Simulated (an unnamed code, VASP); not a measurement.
## O: VASP beside the unnamed code

Wanted: the spread between two codes on one cell, functional and k mesh. The two relaxations start from unlike cells of this crystal (the structure described is the unnamed code's start), so only their ends are compared.

Calculated with the unnamed code; plane waves, with VASP 6.6.1 beside it; PBEsol.

## 1. The starting structure

Symmetry: P4/mmm, No. 123, tetragonal system. The conventional cell has a = 1.769 Å, b = 1.769 Å, c = 3.695 Å, α = 90.00°, β = 90.00°, γ = 90.00°. O has 4 O at 1.77 Å nearest.

## 2. VASP: relaxation of cell and atoms, PBEsol, pair 1

The relaxed volume is the usual yardstick between codes: in a stiff, nearly cubic crystal its relative difference is about their pressure difference at one cell divided by the bulk modulus.

Lines of VASP's logs that name or quote its potential files are left out.

The input, INCAR:

```
SYSTEM = O
PREC = Accurate
ENCUT = 600
EDIFF = 1E-07
NELM = 120
ISMEAR = 0
SIGMA = 0.1
LREAL = .FALSE.
ALGO = Normal
GGA = PS
NBANDS = 9
LORBIT = 11
LWAVE = .FALSE.
LCHARG = .FALSE.
ISIF = 3
IBRION = 2
NSW = 80
EDIFFG = -0.005
LASPH = .TRUE.
GGA_COMPAT = .FALSE.
NELMIN = 4
```

The input, POSCAR:

```
O
1.0
    1.7670866191      0.0000000000      0.0000000000
    0.0000000000      1.7670866191      0.0000000000
    0.0000000000      0.0000000000      3.3673978780
O
1
Direct
    0.0000000000      0.0000000000      0.0000000000
```

The input, KPOINTS:

```
Automatic mesh
0
Gamma
20 20 10
0 0 0
```

Potentials, in the order of the species: O (PBE family, release 64).

The run is started by

```console
mpirun -np 1 vasp_std
```

Numbers of over 12 decimals in the logs are rounded to 6 here.

The program printed:

```text
[banner, memory and clock lines left out]
running    1 mpi-ranks, on    1 nodes
 distrk:  each k-point on    1 cores,    1 groups
 distr:  one band on    1 cores,    1 groups

 POSCAR found type information on POSCAR O
 POSCAR found :  1 types and       1 ions
|                                                                             |
|               ----> ADVICE to this user running VASP <----                  |
|                                                                             |
|     You enforced a specific xc type in the INCAR file but a different       |
|     [... a line on the potential file left out ...]
|     I HOPE YOU KNOW WHAT YOU ARE DOING!                                     |
|                                                                             |

 LDA part: xc-table for (Slater+PW92), standard interpolation
 POSCAR, INCAR and KPOINTS ok, starting setup
 FFT: planning ... GRIDC
 FFT: planning ... GRID_SOFT
 FFT: planning ... GRID
 WAVECAR not read
 entering main loop
       N       E                     dE             d eps       ncg     rms          rms(c)
DAV:   1     0.873714086085E+01    0.87371E+01   -0.36891E+03  7425   0.693E+02
DAV:   2    -0.373916246839E+01   -0.12476E+02   -0.12091E+02  8531   0.105E+02
DAV:   3    -0.384545519162E+01   -0.10629E+00   -0.10525E+00  8634   0.841E+00
DAV:   4    -0.384555438812E+01   -0.99196E-04   -0.99195E-04  8569   0.287E-01
DAV:   5    -0.384555450460E+01   -0.11649E-06   -0.11649E-06  8503   0.876E-03    0.313E+00
DAV:   6    -0.376915237887E+01    0.76402E-01   -0.28787E-02  7538   0.134E+00    0.146E+00
DAV:   7    -0.375109606198E+01    0.18056E-01   -0.18511E-02  7953   0.110E+00    0.177E-01
DAV:   8    -0.375149716147E+01   -0.40110E-03   -0.81838E-04  8025   0.273E-01    0.109E-01
DAV:   9    -0.375139560480E+01    0.10156E-03   -0.35846E-05  7812   0.503E-02    0.561E-02
DAV:  10    -0.375136832331E+01    0.27281E-04   -0.38911E-05  7838   0.521E-02    0.231E-03
DAV:  11    -0.375136854074E+01   -0.21743E-06   -0.54469E-07  7810   0.734E-03    0.149E-03
DAV:  12    -0.375136848826E+01    0.52474E-07   -0.45542E-08  7446   0.163E-03
   1 F= -.37513685E+01 E0= -.37502423E+01  d E =-.375137E+01
 curvature:   0.00 expect dE= 0.000E+00 dE for cont linesearch  0.000E+00
 trial: gam= 0.00000 g(F)=  0.000E+00 g(S)=  0.103E-04 ort = 0.000E+00 (trialstep = 0.100E+01)
 search vector abs. value=  0.103E-04
 bond charge predicted
       N       E                     dE             d eps       ncg     rms          rms(c)
DAV:   1    -0.375140169169E+01   -0.33151E-04   -0.10974E-03  7389   0.294E-01    0.418E-02
DAV:   2    -0.375137444663E+01    0.27245E-04   -0.52632E-05  7436   0.539E-02    0.164E-02
DAV:   3    -0.375137015349E+01    0.42931E-05   -0.18105E-05  7468   0.326E-02    0.164E-03
DAV:   4    -0.375136994457E+01    0.20892E-06   -0.34297E-07  7627   0.476E-03    0.746E-04
DAV:   5    -0.375136991456E+01    0.30016E-07   -0.21288E-08  3652   0.114E-03
   2 F= -.37513699E+01 E0= -.37502350E+01  d E =-.142629E-05
 trial-energy change:   -0.000001  1 .order   -0.000002   -0.000010    0.000007
 step:   0.5934(harm=  0.5934)  dis= 0.00000  next Energy=    -3.751372 (dE=-0.305E-05)
 bond charge predicted
       N       E                     dE             d eps       ncg     rms          rms(c)
DAV:   1    -0.375137665542E+01   -0.67109E-05   -0.18252E-04  7374   0.120E-01    0.170E-02
DAV:   2    -0.375137207635E+01    0.45791E-05   -0.87380E-06  7428   0.220E-02    0.670E-03
DAV:   3    -0.375137135985E+01    0.71650E-06   -0.29970E-06  7428   0.132E-02    0.670E-04
DAV:   4    -0.375137138079E+01   -0.20942E-07   -0.55800E-08  4354   0.194E-03
   3 F= -.37513714E+01 E0= -.37502400E+01  d E =-.289252E-05
 curvature:  -0.30 expect dE=-0.203E-06 dE for cont linesearch -0.101E-07
 trial: gam= 0.12414 g(F)=  0.126E-66 g(S)=  0.685E-06 ort =-0.592E-06 (trialstep = 0.919E+00)
 search vector abs. value=  0.697E-06
 reached required accuracy - stopping structural energy minimisation
```

Hardware: 1 MPI rank of Intel Xeon Platinum 8488C (Sapphire Rapids), shared host.

Parts of OUTCAR (step 2):

```text
ion  position               nearest neighbor table
   1  0.000  0.000  0.000-

  LATTYP: Found a simple tetragonal cell.
 ALAT       =     1.7670866191
 C/A-ratio  =     1.9056212874

 Subroutine GETGRP returns: Found 16 space group operations
 (whereof 16 operations were pure point group operations)

The static configuration has the point symmetry D_4h.

 Found    396 irreducible k-points:

   k-points           NKPTS =    396   k-points in BZ     NKDIM =    396   number of bands    NBANDS=      9

   dimension x,y,z NGX =    14 NGY =   14 NGZ =   28
   dimension x,y,z NGXF=    28 NGYF=   28 NGZF=   56

   ENCUT  =  600.0 eV  44.10 Ry    6.64 a.u.   3.53  3.53  6.73*2*pi/ulx,y,z

   NELECT =       6.0000    total number of electrons

 k-points in reciprocal lattice and weights: Automatic mesh
   0.00000000  0.00000000  0.00000000       0.000
   0.05000000  0.00000000  0.00000000       0.001
   0.10000000  0.00000000  0.00000000       0.001
   0.15000000  0.00000000  0.00000000       0.001
   0.20000000  0.00000000  0.00000000       0.001
   0.25000000  0.00000000  0.00000000       0.001
   0.30000000  0.00000000  0.00000000       0.001
   0.35000000  0.00000000  0.00000000       0.001
   0.40000000  0.00000000  0.00000000       0.001
[...]
0.50000000  0.45000000  0.50000000       0.001
   0.50000000  0.50000000  0.50000000       0.000

 average (electrostatic) potential at core
       1 -76.8132

 E-fermi :  -0.1083

 k-point     1 :       0.0000    0.0000    0.0000
  band No.  band energies     occupation
      1     -23.0220      2.00000
      2      -5.1768      2.00000
      3       3.7764      0.00000
      4       3.7764      0.00000
      5       7.4729      0.00000
      6      24.2775      0.00000
      7      29.6368      0.00000
    ...

 k-point     2 :       0.0500    0.0000    0.0000
  band No.  band energies     occupation
      1     -22.9363      2.00000
      2      -5.1047      2.00000
      3       3.4303      0.00000
      4       3.8103      0.00000
      5       7.5895      0.00000
      6      24.2524      0.00000
      7      29.7434      0.00000
    ...

 k-point     3 :       0.1000    0.0000    0.0000
  band No.  band energies     occupation
      1     -22.6802      2.00000
      2      -4.8917      2.00000
      3       2.4580      0.00000
      4       3.9095      0.00000
      5       7.9360      0.00000
      6      24.1628      0.00000
      7      30.0146      0.00000
    ...

  Total       -0.0011933     -0.0011933      0.0033700      0.0000000     -0.0000000      0.0000000
  in kB       -0.1816958     -0.1816958      0.5131385      0.0000000     -0.0000000      0.0000000
  external PRESSURE =       0.0499156 kB  Pullay stress =       0.0000000 kB

  energy-cutoff  :      600.00
  volume of cell :       10.52
      direct lattice vectors                 reciprocal lattice vectors
     1.767594085  0.000000000 -0.000000000     0.565740748 -0.000000000 -0.000000000
     0.000000000  1.767594085 -0.000000000     0.000000000  0.565740748  0.000000000
     0.000000000  0.000000000  3.367731764     0.000000000  0.000000000  0.296935763

 POSITION                                       TOTAL-FORCE (eV/Angst)
 -----------------------------------------------------------------------------------
      0.00000      0.00000      0.00000        -0.000000      0.000000      0.000000
 -----------------------------------------------------------------------------------
    total drift:                               -0.000000     -0.000000     -0.000000

  FREE ENERGIE OF THE ION-ELECTRON SYSTEM (eV)
  ---------------------------------------------------
  free  energy   TOTEN  =        -3.7513713808 eV

  energy  without entropy=       -3.7491086228  energy(sigma->0) =       -3.75024000

 reached required accuracy - stopping structural energy minimisation

 total charge
# of ion       s       p       d       tot
------------------------------------------
    1        1.651   2.990   0.000   4.642

[... 3 further parts left out ...]
```

The run keeps the 16 symmetry operations of its start, so it cannot find a distortion of lower symmetry.

## 3. The unnamed code: relaxation of cell and atoms, PBEsol, pair 1

The unnamed code runs on its default PAW (the set named soft_2) files.

Its own start cell and the same functional, mesh and smearing now go to the unnamed code, which takes its cutoff from its data sets.

The input, input.yaml:

```yaml
crystal:
  lattice:
    - [1.7685852864, 0.0, 0.0]
    - [0.0, 1.7685852864, 0.0]
    - [0.0, 0.0, 3.6949571573]
  atoms:
    - { symbol: O, position: [0.0, 0.0, 0.0] }
kpoints:
  mp_grid: { grid: [20, 20, 10] }
hamiltonian:
  xc: pbesol
scf:
  occupations: { method: gaussian, width: 0.1 }
output:
  forces: true
  stress: true
  eigenvalues: true
  write_density: true
  write_potential: true
  elf: true
  volumetric_format: npy
relax:
  adjacent_minimum: "off"
  f_tol: 0.005
  max_steps: 80
  cell: { stress_tol: 0.05 }
```

The run is started by

```console
dft run input.yaml --threads 4 --pin off --max-ram 7168MiB --backend cpu --events-out ev --progress --plain --runs-dir out
```

The program printed:

```text
Engine: dft, aarch64-unknown-linux-gnu
Pseudopotentials: kind: paw
Pseudopotential: O, paw, valence charge 6, recommended cutoff 420 eV (normal), O.paw
Functional definition: PBEsol
  exchange = pbesol_x
  correlation = pbesol_c
Crystal: 1 atoms, lattice volume = 11.557 Å³
Basis set: ecut = 420 eV, 221 PW (Γ), exchange–correlation on 24×24×50 points (8 copies of the dense FFT grid, shifted against one another)
Bands: 7, of which v1, the nominal top of the filled ones, is band 3 counted from 1 (2 counted from 0)
Symmetry: 16 space group operations
Space group: P4/mmm (ITA 123), of the structure as read, at distance tolerance 2.3e-5 Å
k-points: 396 of 4000
Non-local potential: O, projectors of the file, l = 0: 2, l = 1: 2, l = 2: 1
PAW form: soft (Blöchl's): semilocal exchange-correlation on the pseudo side does not see the compensation charge
PAW frozen core: O, regenerated for the run's functional, and the local potential with it (the file was generated under x = pbe(κ = 0.804, μ = 0.219515), c = pbe(β = 0.066725))
PAW one-centre angular grid: O, 110 points (default); XC on 64 Gauss nodes
Initial density: superposition of atomic densities (neutral atoms: chi_scale 0, normalization atom), corrected by the library's trained network
Initial wavefunctions: pseudopotential atomic-orbital guess
Functional: x = pbesol(κ = 0.804, μ = 0.123457), c = pbesol(β = 0.046)
SCF iter   1: F=—  HF=-556.811856 eV  |F-HF|=—  |Δ(HF+E_count)|=         —  Δρ=1.59e-2  dr2=1.61e-2  ethr=1.77e-3  ⟨swp⟩=5.0  Hψ=20476  notcnv=0
preconditioner: auto → LDOS  [metal: Δε(μ)=0.013 eV  Ē_g=24.480 eV  σ=0.100 eV  W_gap=0.07  n_scr=2 (ndim 8)  ℏωp=26.8 eV  f_vac=0.291  D(μ)=0.40/eV (n_scr^D=2)  β→1.0]
SCF iter   2: F=—  HF=-556.806555 eV  |F-HF|=—  |Δ(HF+E_count)|=   5.30e-3  Δρ=5.95e-3  dr2=1.54e-3  ethr=2.69e-4  ⟨swp⟩=3.0  Hψ=8618  notcnv=0  defer=60
SCF iter   3: F=—  HF=-556.806051 eV  |F-HF|=—  |Δ(HF+E_count)|=   5.04e-4  Δρ=3.44e-4  dr2=9.49e-6  ethr=2.57e-5  ⟨swp⟩=2.5  Hψ=3909  notcnv=0  defer=60
SCF iter   4: F=—  HF=-556.805889 eV  |F-HF|=—  |Δ(HF+E_count)|=   1.62e-4  Δρ=4.65e-5  dr2=8.84e-8  ethr=1.67e-9  ⟨swp⟩=6.7  Hψ=19070  notcnv=0
iter 5 did not close the SCF: its close was put off for the readings that it lacked (scf_convergence_deferred on its scf_iter line)
SCF iter   5: F=-556.805889 eV  HF=-556.805889 eV  |F-HF|=9.00e-10  |Δ(HF+E_count)|=   1.11e-7  Δρ=6.14e-6  dr2=9.76e-10  ethr=1.47e-9  ⟨swp⟩=2.6  Hψ=3957  notcnv=0
SCF iter   6: F=-556.805889 eV  HF=-556.805889 eV  |F-HF|=3.18e-12  |Δ(HF+E_count)|=   1.05e-9  Δρ=4.22e-7  dr2=4.31e-12  ethr=1.63e-11  ⟨swp⟩=3.9  Hψ=10987  notcnv=0
SCF 1 converged in 6 iterations: F = -556.805889 eV  dr2 = 4.31e-12
  greatest PAW one-centre occupation: 0.899 electrons in one spin orbital (limit 2), on the O atom at site 0 (counted from 0), in its partial waves of l = 0
relax step   1: F+E_penalty+E_count = -556.80588879 eV  Δ(F+E_penalty+E_count) = +0.000e0 eV  max|allowed force component| = 0.000e0 eV/Å  Δτ_max = 0.0000 Å  P = +0.010 GPa  Ω = 11.557 Å³  (6 SCF iters, accepted)
Initial density: handed on by an earlier stage of this run
Initial wavefunctions: pseudopotential atomic-orbital guess (no wavefunctions were taken with the density)
iter 1 solved again at ethr=9.40e-8 eV; its pass at ethr=3.10e-3 eV (dr2=5.64e-6 eV) is discarded
SCF iter   1: F=—  HF=-556.806051 eV  |F-HF|=—  |Δ(HF+E_count)|=         —  Δρ=1.81e-5  dr2=8.11e-9  ethr=9.40e-8  ⟨swp⟩=2.1  Hψ=27643  notcnv=0
preconditioner: auto → LDOS  [metal: Δε(μ)=0.012 eV  Ē_g=24.596 eV  σ=0.100 eV  W_gap=0.07  n_scr=2 (ndim 8)  ℏωp=26.8 eV  f_vac=0.277  D(μ)=0.40/eV (n_scr^D=2)  β→1.0]
SCF iter   2: F=—  HF=-556.805889 eV  |F-HF|=—  |Δ(HF+E_count)|=   1.63e-4  Δρ=1.69e-5  dr2=6.85e-9  ethr=1.35e-10  ⟨swp⟩=3.2  Hψ=5064  notcnv=0
SCF iter   3: F=—  HF=-556.805889 eV  |F-HF|=—  |Δ(HF+E_count)|=   2.12e-8  Δρ=8.49e-6  dr2=1.80e-9  ethr=1.14e-10  ⟨swp⟩=1.6  Hψ=3012  notcnv=0
SCF iter   4: F=—  HF=-556.805889 eV  |F-HF|=—  |Δ(HF+E_count)|=   3.88e-9  Δρ=5.99e-6  dr2=9.07e-10  ethr=3.00e-11  ⟨swp⟩=1.2  Hψ=2866  notcnv=0
SCF iter   5: F=—  HF=-556.805889 eV  |F-HF|=—  |Δ(HF+E_count)|=   2.72e-9  Δρ=3.24e-6  dr2=2.65e-10  ethr=1.51e-11  ⟨swp⟩=1.5  Hψ=2989  notcnv=0
SCF iter   6: F=—  HF=-556.805889 eV  |F-HF|=—  |Δ(HF+E_count)|=  9.21e-10  Δρ=1.32e-6  dr2=4.43e-11  ethr=4.41e-12  ⟨swp⟩=1.7  Hψ=3103  notcnv=0
SCF iter   7: F=-556.805889 eV  HF=-556.805889 eV  |F-HF|=2.05e-11  |Δ(HF+E_count)|=  1.62e-10  Δρ=4.54e-7  dr2=5.21e-12  ethr=1.00e-12  ⟨swp⟩=3.7  Hψ=9636  notcnv=0
SCF 2 converged in 7 iterations: F = -556.805889 eV  dr2 = 5.21e-12
relax step   2: F+E_penalty+E_count = -556.80588879 eV  Δ(F+E_penalty+E_count) = +4.547e-13 eV  max|allowed force component| = 0.000e0 eV/Å  Δτ_max = 0.0000 Å  P = +0.010 GPa  Ω = 11.557 Å³  stress off target by 4.72e-2 GPa  SCF on the basis re-selected at this cell (its energy is not comparable with the rows above)  (7 SCF iters)
basis re-selected at this cell: Δ(F+E_penalty+E_count) = +4.547e-13 eV, ΔP = +0.000 GPa vs the last step (what re-selecting the basis moved, of the pressure what is left beyond the Pulay correction that the steps carried, after the strain that the cell walked since its last selection, with what the two solves' SCF thresholds leave and, on support functions, any second-order correction that the steps lacked; it is no  [...]
SCF converged after 7 iterations
Free energy (F): -556.805889 eV
Harris-Foulkes:  -556.805889 eV  (|F-HF|=2.05e-11)
Internal energy: -556.803878 eV  (E = F + TS)
E sigma→0 (E₀):  -556.804883 eV
Entropy (-TS):   -0.002011 eV (-2.011 meV/atom)
Fermi energy:    1.260195 eV
--- Per-component energies (eV) ---
  E_band       = -43.218403
  E_kinetic    = 168.284617
  E_local      = -467.064697  (includes V_loc(G=0)·N_el)
  E_nonlocal   = 48.312875
  E_hartree    = 165.654864
  E_xc         = -71.213963
  E_vxc        = -91.278832  (∫ρ·V_xc dr)
  E_paw        = -149.851680  (= ΣΔE_a)
  E_vpaw       = -32.784258  (= ΣTr[D̂ρ^β])
  E_aug_tail   = 0.002171  (compensation charges beyond the density's cutoff)
  E_ewald      = -250.963353
  E_core_change = 0.035288  (= ΣΔE_core)
  E_smearing   = -0.002011  (= −TS)
  E_closure    = -0.000000  (closes the sum)
  Σ components = -556.805889   (vs F -556.805889, Δ=0.00e0)
--- Forces (eV/Å), atoms counted from 1 ---
  atom   1  O     -0.00000000     0.00000000     0.00000000
  max |Σ_I F_I| component: 2.71e-31 eV/Å
--- Stress (GPa, compression-positive) ---
       -0.008499       0.000000       0.000000
        0.000000      -0.008499       0.000000
        0.000000       0.000000       0.047205
  P = ⅓ Tr σ = 0.0101 GPa (0.101 kbar)
--- Band table (eV; the first three rows and the last of 396) ---
  k-point 0: bands = ["-21.6072", "-4.0436", "5.1276", "5.1276", "8.3771", "22.5552", "30.3654"]
  k-point 1: bands = ["-21.6036", "-4.1069", "5.1287", "5.1287", "8.6124", "22.1907", "30.5220"]
  k-point 2: bands = ["-21.5943", "-4.2694", "5.1289", "5.1289", "9.2654", "21.2277", "30.9138"]
  k-point 395: bands = ["-10.4669", "-4.3552", "-4.3552", "2.4649", "18.8254", "26.7581", "26.7581"]
--- Relaxed structure (1 steps of the walk, 1 accepted, 1 SCFs on fresh bases) ---
  F+E_penalty+E_count = -556.80588879 eV   max|allowed force component| = 0.000e0 eV/Å   (the final SCF, on the basis selected at the relaxed cell)
  cell:  # Å, volume = 11.5574 Å³
    - [1.7685852864, 0.0, 0.0]
    - [0.0, 1.7685852864, 0.0]
    - [0.0, 0.0, 3.6949571573]
  atoms:
    - { symbol: O, position: [0.0, 0.0, 0.0] }
```

Wall time 1.5 s (4 threads of Arm Neoverse V2, shared host); peak memory 0.3 GiB.

## 4. Side by side

Known differences besides the potentials themselves: the cutoff is 420 eV in the unnamed code and 600 eV in VASP; the unnamed code makes its cores anew for this functional, VASP keeps those of its PBE data sets; the unnamed code adds a Pulay correction to the stress that steers its cell, VASP none. Total energies have different zeros and are not compared.

The two programs side by side:

```csv
quantity,unnamed code,VASP,difference
volume (Å³),11.56,10.52,+9.84 %
"edge a after relaxation, in the typed setting (Å)",1.769,1.768,+0.06 %
"edge c after relaxation, in the typed setting (Å)",3.695,3.368,+9.72 %
```

[end of part 1 of 2]

[Lines on the potential files, build, host, timing and source positions are cut from VASP's logs without a mark.]

[Logs are printed without paths, hosts, clocks, repeated set-up lines and the standing remarks that a program may print on its own settings, such as how far it seeks lower states.]

[Hosts, paths, dates, database ids (printed as entryN), source tags and the programs' standing remarks are cut or masked in the printed files.]

[VASP runs that did not converge can be left out without a line of their own.]
